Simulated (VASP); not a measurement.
# SrAl2H2 (P-3m1) in VASP: notebook

The runs below take SrAl2H2 through single point, with PBEsol.

Everything below comes from runs of VASP 6.6.1. Logs are shortened: lines on timing, memory, paths and dates and some standing lists are left out, and cuts for length are marked.

## (1) Starting point

It takes space group P-3m1 (No. 164, trigonal). Conventional cell: a = 4.473 Å, b = 4.473 Å, c = 4.336 Å, α = 90.00°, β = 90.00°, γ = 120.00°. Sr (site symmetry -3m) has 6 H at 2.60 Å as nearest neighbours. Around Al (site symmetry 3m) lie 1 H at 1.74 Å. H (site symmetry 3m) has 1 Al at 1.74 Å as nearest neighbours.

## (2) Single point, PBEsol

The input, INCAR:

```
PREC = Accurate ; ENCUT = 520
EDIFF = 1E-6 ; ISMEAR = 0
SIGMA = 0.1 ; LREAL = False
LASPH = True ; NELM = 80
ALGO = Normal ; ISIF = 2
LWAVE = False ; LCHARG = True
GGA = PS ; LELF = True
LVHAR = True ; NBANDS = 17
```

The input, KPOINTS:

```
regular mesh
0
Gamma
  12 12 8
```

The input, POSCAR:

```
SrAl2H2
1.0
    4.4730705094      0.0000000000      0.0000000000
   -2.2365352547      3.8737926941      0.0000000000
    0.0000000000      0.0000000000      4.3363595645
Sr Al H
1 2 2
Direct
    0.0000000000      0.0000000000      0.0000000000
    0.3333333333      0.6666666667      0.4670851112
    0.6666666667      0.3333333333      0.5329148888
    0.3333333333      0.6666666667      0.0662053082
    0.6666666667      0.3333333333      0.9337946918
```

Potentials or basis: VASP PAW PBE potentials, release 64 (Sr_sv, Al, H).

Launch:

```sh
$ cat potpaw_PBE.64/Sr_sv/POTCAR potpaw_PBE.64/Al/POTCAR potpaw_PBE.64/H/POTCAR > POTCAR
$ mpirun -np 1 vasp_std > vasp.out
```

OUTCAR:

```text
PREC = Accurate
   ENCUT = 520
   EDIFF = 1E-6
   ISMEAR = 0
   LREAL = False
   LASPH = True
   NELM = 80
   ISIF = 2
   GGA = PS

 ion  position               nearest neighbor table
   1  0.000  0.000  0.000-   4 2.60   5 2.60   5 2.60   4 2.60   5 2.60   4 2.60   2 3.28   3 3.28
                             2 3.28   3 3.28   3 3.28   2 3.28   3 3.47   2 3.47   3 3.47   2 3.47
   2  0.333  0.667  0.467-   4 1.74   3 2.60   3 2.60   3 2.60   1 3.28   1 3.28   1 3.28   1 3.47
                             1 3.47   1 3.47
   3  0.667  0.333  0.533-   5 1.74   2 2.60   2 2.60   2 2.60   1 3.28   1 3.28   1 3.28   1 3.47
                             1 3.47   1 3.47
   4  0.333  0.667  0.066-   2 1.74   1 2.60   1 2.60   1 2.60
   5  0.667  0.333  0.934-   3 1.74   1 2.60   1 2.60   1 2.60

  LATTYP: Found a hexagonal cell.
 ALAT       =     4.4730705094
 C/A-ratio  =     0.9694368902

  Lattice vectors:

 A1 = (   4.4730705094,   0.0000000000,   0.0000000000)
 A2 = (  -2.2365352547,   3.8737926941,   0.0000000000)
 A3 = (   0.0000000000,   0.0000000000,   4.3363595645)

Analysis of symmetry for initial positions (statically):
=====================================================================
 Subroutine PRICEL returns:
 Original cell was already a primitive cell.

 Routine SETGRP: Setting up the symmetry group for a
 hexagonal supercell.

 Subroutine GETGRP returns: Found 12 space group operations
 (whereof 12 operations were pure point group operations)
 out of a pool of 24 trial point group operations.

The static configuration has the point symmetry D_3d.

Analysis of symmetry for dynamics (positions and initial velocities):
=====================================================================
 Subroutine PRICEL returns:
 Original cell was already a primitive cell.

 Routine SETGRP: Setting up the symmetry group for a
 hexagonal supercell.

 Subroutine GETGRP returns: Found 12 space group operations
 (whereof 12 operations were pure point group operations)
 out of a pool of 24 trial point group operations.

The dynamic configuration has the point symmetry D_3d.

 Subroutine INISYM returns: Found 12 space group operations
 (whereof 12 operations are pure point group operations),
 and found     1 'primitive' translations

----------------------------------------------------------------------------------------

                                     Primitive cell

  volume of cell :      75.1393

  direct lattice vectors                    reciprocal lattice vectors
     4.473070509  0.000000000  0.000000000     0.223560080  0.129072472  0.000000000
    -2.236535255  3.873792694  0.000000000     0.000000000  0.258144944  0.000000000
     0.000000000  0.000000000  4.336359565     0.000000000  0.000000000  0.230608183

  length of vectors
     4.473070509  4.473070509  4.336359565     0.258144944  0.258144944  0.230608183

  position of ions in fractional coordinates (direct lattice)
     0.000000000  0.000000000  0.000000000
     0.333333333  0.666666667  0.467085111
     0.666666667  0.333333333  0.532914889
     0.333333333  0.666666667  0.066205308
     0.666666667  0.333333333  0.933794692

  ion indices of the primitive-cell ions
   primitive index   ion index
                 1           1
                 2           2
                 3           3
                 4           4
                 5           5

----------------------------------------------------------------------------------------

 KPOINTS: regular mesh

Automatic generation of k-mesh.
 Grid dimensions read from file:
 generate k-points for:   12   12    8

 Generating k-lattice:

  Cartesian coordinates                     Fractional coordinates (reciprocal lattice)
     0.018630007  0.010756039  0.000000000     0.083333333  0.000000000  0.000000000
     0.000000000  0.021512079  0.000000000     0.000000000  0.083333333  0.000000000
     0.000000000  0.000000000  0.028826023     0.000000000  0.000000000  0.125000000

  Length of vectors
     0.021512079  0.021512079  0.028826023

  Shift w.r.t. Gamma in fractional coordinates (k-lattice)
     0.000000000  0.000000000  0.000000000

 Subroutine IBZKPT returns following result:
 ===========================================

 Found    131 irreducible k-points:

 Following reciprocal coordinates:
            Coordinates               Weight
  0.000000  0.000000  0.000000      1.000000
  0.083333 -0.000000  0.000000      6.000000
  0.166667  0.000000  0.000000      6.000000
  0.250000 -0.000000  0.000000      6.000000
  0.333333  0.000000  0.000000      6.000000
  0.416667  0.000000  0.000000      6.000000
[... 16 lines left out ...]
  0.166667  0.000000  0.125000      6.000000
  0.000000  0.166667  0.125000      6.000000
 [... further k-points ...]
   k-points           NKPTS =    131   k-points in BZ     NKDIM =    131   number of bands    NBANDS=     17
   number of dos      NEDOS =    301   number of ions     NIONS =      5
   total plane-waves  NPLWV =  41472
   dimension x,y,z NGX =    36 NGY =   36 NGZ =   32
   dimension x,y,z NGXF=    72 NGYF=   72 NGZF=   64
   ions per type =               1   2   2
   NGX,Y,Z   is equivalent  to a cutoff of  13.38, 13.38, 12.27 a.u.
   NGXF,Y,Z  is equivalent  to a cutoff of  26.76, 26.76, 24.54 a.u.
 SYSTEM =  unknown system
   PREC   = accura    normal or accurate (medium, high low for compatibility)
   ISTART =      0    job   : 0-new  1-cont  2-samecut
   ICHARG =      2    charge: 1-file 2-atom 10-const
   ISPIN  =      1    spin polarized calculation?
   LNONCOLLINEAR =      F non collinear calculations
   LSORBIT =      F    spin-orbit coupling
   LASPH  =      T    aspherical Exc in radial PAW
   ENCUT  =  520.0 eV  38.22 Ry    6.18 a.u.   8.32  8.32  8.06*2*pi/ulx,y,z
   NELM   =     80;   NELMIN=  2; NELMDL= -5     # of ELM steps
   EDIFF  = 0.1E-05   stopping-criterion for ELM
   LREAL  =      F    real-space projection
   EDIFFG = 0.1E-04   stopping-criterion for IOM
   NSW    =      0    number of steps for IOM
   IBRION =     -1    ionic relax: 0-MD 1-quasi-New 2-CG
   NFREE  =      0    steps in history (QN), initial steepest desc. (CG)
   ISIF   =      2    stress and relaxation
   ISYM   =      2    0-nonsym 1-usesym 2-fastsym
   POTIM  = 0.5000    time-step for ionic-motion
   TEBEG  =    0.0;   TEEND  =   0.0 temperature during run
   PSTRESS=    0.0 pullay stress
   NELECT =      18.0000    total number of electrons
   NUPDOWN=      -1.0000    fix difference up-down
   EMIN   =  10.00;   EMAX   =-10.00  energy-range for DOS
   EFERMI =   0.00;   METHOD = LEGACY
   ISMEAR =     0;   SIGMA  =   0.10  broadening in eV -4-tet -1-fermi 0-gaus
   EFERMI_NEDOS =   21; number of points for ismear=-14 and -15
   IALGO  =     38    algorithm
   IMIX   =      4    mixing-type and parameters
     AMIX     =   0.40;   BMIX     =  1.00
     AMIX_MAG =   1.60;   BMIX_MAG =  1.00
  volume/ion in A,a.u.               =      15.03       101.41
  Fermi-wavevector in a.u.,A,eV,Ry     =   1.016740  1.921360 14.065159  1.033760
  Thomas-Fermi vector in A             =   2.150101
   LORBIT       =      0    0 simple, 1 ext, 2 COOP (PROOUT), +10 PAW based schemes
   GGA     = PS    functional components
   LHFCALC =     F    Hartree Fock is set to
   AEXX    =    0.0000 exact exchange contribution
   IVDW    =     0    specifies the selected vdW correction
   LEPSILON=     F    determine dielectric tensor
   LRPA    =     F    only Hartree local field effects (RPA)
 non-spin polarized calculation
 Gauss-broadening in eV      SIGMA  =   0.10
  energy-cutoff  :      520.00
  volume of cell :       75.14
 maximum number of plane-waves:      2045
 NGX is ok and might be reduce to    36
   NGX = 17   NGY = 17   NGZ = 17

 number of electron      17.9999999 magnetization

 Free energy of the ion-electron system (eV)
  ---------------------------------------------------
  ext. energy  EPLUGINS =         0.00000000
  ---------------------------------------------------
  free energy    TOTEN  =       -18.12829717 eV

  energy without entropy =      -18.12713130  energy(sigma->0) =      -18.12771424

 E-fermi :   4.5910     XC(G=0):  -9.6422

 val. band max:        4.5375140765   @ k =   0.4167   0.0000   0.0000
 cond. band min:       4.6045829967   @ k =   0.0833  -0.0000   0.5000
 fundamental gap:      0.0670689202
 Fermi energy:         4.5909766679

 k-point     1 :       0.0000    0.0000    0.0000
  band No.  band energies     occupation
      1     -30.5328      2.00000
      2     -12.6089      2.00000
      3     -12.5952      2.00000
      4     -12.5952      2.00000
      5      -4.4669      2.00000
      6       0.8758      2.00000
[... 9 lines left out ...]
     16       9.8235      0.00000
     17       9.8235      0.00000

 k-point     2 :       0.0833   -0.0000    0.0000
  band No.  band energies     occupation
      1     -30.5323      2.00000
      2     -12.6094      2.00000
      3     -12.6074      2.00000
      4     -12.5977      2.00000
      5      -4.3868      2.00000
      6       0.6697      2.00000
[... 9 lines left out ...]
     16       9.6488      0.00000
     17       9.9754      0.00000

 k-point     3 :       0.1667    0.0000    0.0000
  band No.  band energies     occupation
      1     -30.5309      2.00000
      2     -12.6476      2.00000
      3     -12.6042      2.00000
      4     -12.6032      2.00000
      5      -4.1539      2.00000
      6       0.1850      2.00000
[... 9 lines left out ...]
     16       9.6867      0.00000
     17      10.4167      0.00000

 k-point     4 :       0.2500   -0.0000    0.0000
  band No.  band energies     occupation
      1     -30.5290      2.00000
      2     -12.6985      2.00000
      3     -12.6132      2.00000
      4     -12.5975      2.00000
      5      -3.7893      2.00000
      6      -0.3931      2.00000
[... 9 lines left out ...]
     16      10.0333      0.00000
     17      10.9524      0.00000
[... 343 lines left out ...]
      1     -30.5316      2.00000
      2     -12.6300      2.00000
      3     -12.6070      2.00000
      4     -12.5956      2.00000
      5      -4.2521      2.00000
      6       0.3717      2.00000
[... 9 lines left out ...]
     16       9.3789      0.00000
     17       9.8843      0.00000

 k-point    23 :       0.1667    0.0000    0.1250
  band No.  band energies     occupation
      1     -30.5302      2.00000
      2     -12.6461      2.00000
      3     -12.6237      2.00000
      4     -12.6022      2.00000
      5      -4.0228      2.00000
      6       0.0670      2.00000
[... 9 lines left out ...]
     16       9.7503      0.00000
     17       9.8516      0.00000

 k-point    24 :       0.0000    0.1667    0.1250
  band No.  band energies     occupation
      1     -30.5302      2.00000
      2     -12.6454      2.00000
      3     -12.6243      2.00000
      4     -12.6022      2.00000
      5      -4.0268      2.00000
      6       0.1217      2.00000
[... 9 lines left out ...]
     16       9.6385      0.00000
     17      10.4249      0.00000

 [... further k-points ...]
[... 5 lines left out ...]
  --------------------------------------------------------------------------------------
  -------------------------------------------------------------------------------------
  Total        1.2268952      1.2268952      1.2096735      0.0000000      0.0000000      0.0000000
  in kB       26.1607779     26.1607779     25.7935625      0.0000000      0.0000000      0.0000000
  external PRESSURE =      26.0383728 kB  Pullay stress =       0.0000000 kB

 VOLUME and BASIS-vectors are now :
 -----------------------------------------------------------------------------
  energy-cutoff  :      520.00
  volume of cell :       75.14
      direct lattice vectors                 reciprocal lattice vectors
     4.473070509  0.000000000  0.000000000     0.223560080  0.129072472  0.000000000
    -2.236535255  3.873792694  0.000000000     0.000000000  0.258144944  0.000000000
     0.000000000  0.000000000  4.336359565     0.000000000  0.000000000  0.230608183

 POSITION                                       TOTAL-FORCE (eV/Angst)
 -----------------------------------------------------------------------------------
      0.00000      0.00000      0.00000        -0.000000      0.000000      0.000000
     -0.00000      2.58253      2.02545         0.000000     -0.000000      0.001070
      2.23654      1.29126      2.31091        -0.000000      0.000000     -0.001070
     -0.00000      2.58253      0.28709        -0.000000      0.000000     -0.000669
      2.23654      1.29126      4.04927         0.000000     -0.000000      0.000669
 -----------------------------------------------------------------------------------
    total drift:                               -0.000000      0.000000     -0.000000

  FREE ENERGIE OF THE ION-ELECTRON SYSTEM (eV)
  ---------------------------------------------------
  free  energy   TOTEN  =       -18.1282971720 eV

  energy  without entropy=      -18.1271313022  energy(sigma->0) =      -18.12771424
```

Wall time 62 s (1 thread of Intel Xeon 6975P-C (Granite Rapids), shared host); peak memory 0.32 GiB.

What came out:

* Free energy: -18.1283 eV
* Pressure: 2.6 GPa
* Band gap on the k mesh: none (metal or under the smearing width)

Levels at points of the mesh, in eV from the Fermi level:
```
           k point  band 5  band 6  band 7  band 8  band 9  band 10  band 11  band 12  band 13  band 14
(0.00, 0.00, 0.00)   -9.06   -3.72   -3.02   -0.82   -0.82     0.33     2.81     2.81     4.21     4.21
(0.50, 0.00, 0.00)   -7.01   -6.54   -2.55   -1.25   -1.05    -0.15     2.60     2.78     3.15     4.27
(0.00, 0.00, 0.50)   -7.12   -7.03   -2.47    0.46    0.46     0.97     0.97     1.69     1.69     2.12
(0.50, 0.00, 0.50)   -6.35   -5.42   -4.51   -3.79   -1.49     1.65     3.22     3.95     4.92     5.62
```

Caveat: the PAW data sets were made with another functional, which shifts forces and pressure a little.

## (3) Single point, PBEsol

This run uses another cell than the first one, of 15.51 Å³/atom, 1.032 times its volume.

The input, INCAR:

```
ALGO = Normal
EDIFF = 1E-7
ENCUT = 520
GGA = PS
ISIF = 2
ISMEAR = 0
LASPH = True
LCHARG = False
LREAL = False
LWAVE = False
NBANDS = 17
NELM = 100
PREC = Accurate
SIGMA = 0.1
```

The input, KPOINTS:

```
k-points
0
Gamma
  12 12 8
```

The input, POSCAR:

```
SrAl2H2
1.0
    4.4853785135      0.0000000000      0.0000000000
   -2.2426892567      3.8844517383      0.0000000000
    0.0000000000      0.0000000000      4.4502300116
Sr Al H
1 2 2
Direct
    0.0000000000      0.0000000000      0.0000000000
    0.3333333333      0.6666666667      0.4650179226
    0.6666666667      0.3333333333      0.5349820774
    0.3333333333      0.6666666667      0.0756381294
    0.6666666667      0.3333333333      0.9243618706
```

Potentials or basis: VASP PAW PBE potentials, release 64 (Sr_sv, Al, H).

Launch:

```sh
$ cat potpaw_PBE.64/Sr_sv/POTCAR potpaw_PBE.64/Al/POTCAR potpaw_PBE.64/H/POTCAR > POTCAR
$ mpirun -np 1 vasp_std > vasp.out
```

Run time: 73 s. Hardware: 1 thread of Intel Xeon 6975P-C (Granite Rapids), shared host; peak memory 0.34 GiB.

The run converged. Its results:

* Free energy: -18.1580 eV
* Pressure: 1.3 GPa
* Largest force: 0.007 eV/Å
* Band gap on the k mesh: none (metal or under the smearing width)

Forces in eV/Å, atoms in the order of the input:
```
Sr   0.000  0.000  0.000
Al   0.000  0.000 -0.007
Al   0.000  0.000  0.007
H    0.000  0.000  0.007
H    0.000  0.000 -0.007
```

Stress tensor (GPa, compression positive):
```
1.35 0.00 0.00
0.00 1.35 0.00
0.00 0.00 1.22
```

Levels at points of the mesh, in eV from the Fermi level:
```
           k point  band 7  band 8  band 9  band 10  band 11  band 12
(0.00, 0.00, 0.00)   -3.11   -0.71   -0.71     0.34     2.80     2.80
(0.50, 0.00, 0.00)   -2.62   -1.43   -1.02    -0.19     2.45     2.66
(0.00, 0.00, 0.50)   -2.39    0.46    0.46     1.04     1.04     1.75
(0.50, 0.00, 0.50)   -4.35   -3.75   -1.43     1.57     3.08     3.92
```

Caveat: the PAW data sets were made with another functional, which shifts forces and pressure a little.

[end of part 1 of 2]
